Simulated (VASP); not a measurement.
Set up this calculation in VASP 6.6.1, as the native input.

- Task: single point
- Functional: r2SCAN
- Potentials or basis: VASP PAW PBE potentials, release 64 (Zr_sv, Sn_d)
- Cutoff: 520 eV
- k mesh: 5 × 5 × 4
- Occupations: fermi-dirac, width 0.05 eV
- Spin: no spin polarisation
- Dipole correction: no
- Further INCAR settings: ALGO = Normal; EDIFF = 1e-06; NBANDS = 47

Crystal: Zr2Sn.

```
Zr Sn
1.0
     5.65121    0.00000    0.00000
    -2.82561    4.89409    0.00000
     0.00000    0.00000    4.95237
Zr Sn
4 2
Cartesian
  1.8341 3.1767 2.4762
  0.0000 0.0000 0.0000
  -0.9915 1.7174 2.4762
  1.9831 0.0000 2.4762
  2.8256 1.6314 0.0000
  0.0000 3.2627 0.0000
```

One way to write it, as run:

POSCAR

```
Zr2Sn
1.0
    5.6512118700      0.0000000000      0.0000000000
   -2.8256059300      4.8940930400      0.0000000000
    0.0000000000      0.0000000000      4.9523730000
Zr Sn
4 2
Direct
    0.6490889996      0.6490890006      0.5000000000
    0.0000000000      0.0000000000      0.0000000000
    0.0000000002      0.3509109994      0.5000000000
    0.3509110003      0.0000000000      0.5000000000
    0.6666666691      0.3333333299      0.0000000000
    0.3333333291      0.6666666701      0.0000000000
```

INCAR.step1

```
SYSTEM = Zr2Sn
ALGO = Normal
EDIFF = 1E-4
ENCUT = 520
GGA = PE
ISMEAR = -1
LASPH = .True.
LCHARG = .False.
LREAL = .False.
LWAVE = .True.
NBANDS = 47
NELM = 100
PREC = Accurate
SIGMA = 0.05
```

INCAR.step2

```
SYSTEM = Zr2Sn
ALGO = Normal
EDIFF = 1E-6
ENCUT = 520
ISIF = 2
ISMEAR = -1
ISTART = 1
LASPH = .True.
LCHARG = .False.
LMIXTAU = .True.
LREAL = .False.
LWAVE = .False.
METAGGA = R2SCAN
NBANDS = 47
NELM = 100
PREC = Accurate
SIGMA = 0.05
```

KPOINTS

```
k-points
0
Gamma
  5 5 4
  0 0 0
```

Potentials or basis: VASP PAW PBE potentials, release 64 (Zr_sv, Sn_d).

The run is started by

```console
$ cat potpaw_PBE.64/Zr_sv/POTCAR potpaw_PBE.64/Sn_d/POTCAR > POTCAR
$ cp INCAR.step1 INCAR
$ mpirun -np 1 vasp_std > vasp.out
$ cp INCAR.step2 INCAR
$ mpirun -np 1 vasp_std > vasp.out
```

It gave:

```yaml
Pressure: -0.8 GPa
Largest_force: 0.209 eV/Å
Band_gap_on_the_k_mesh: zero (bands 38 and 39 overlap by 0.31 eV)
```

Caveat: the PAW data sets were made with another functional, which shifts forces and pressure a little; spin-orbit coupling is left out, which moves the levels of the heavy elements.

It took 6.2 min on 1 thread of AMD EPYC 7R13 Processor (Zen 3), with other jobs on the host, peak memory 0.29 GiB.
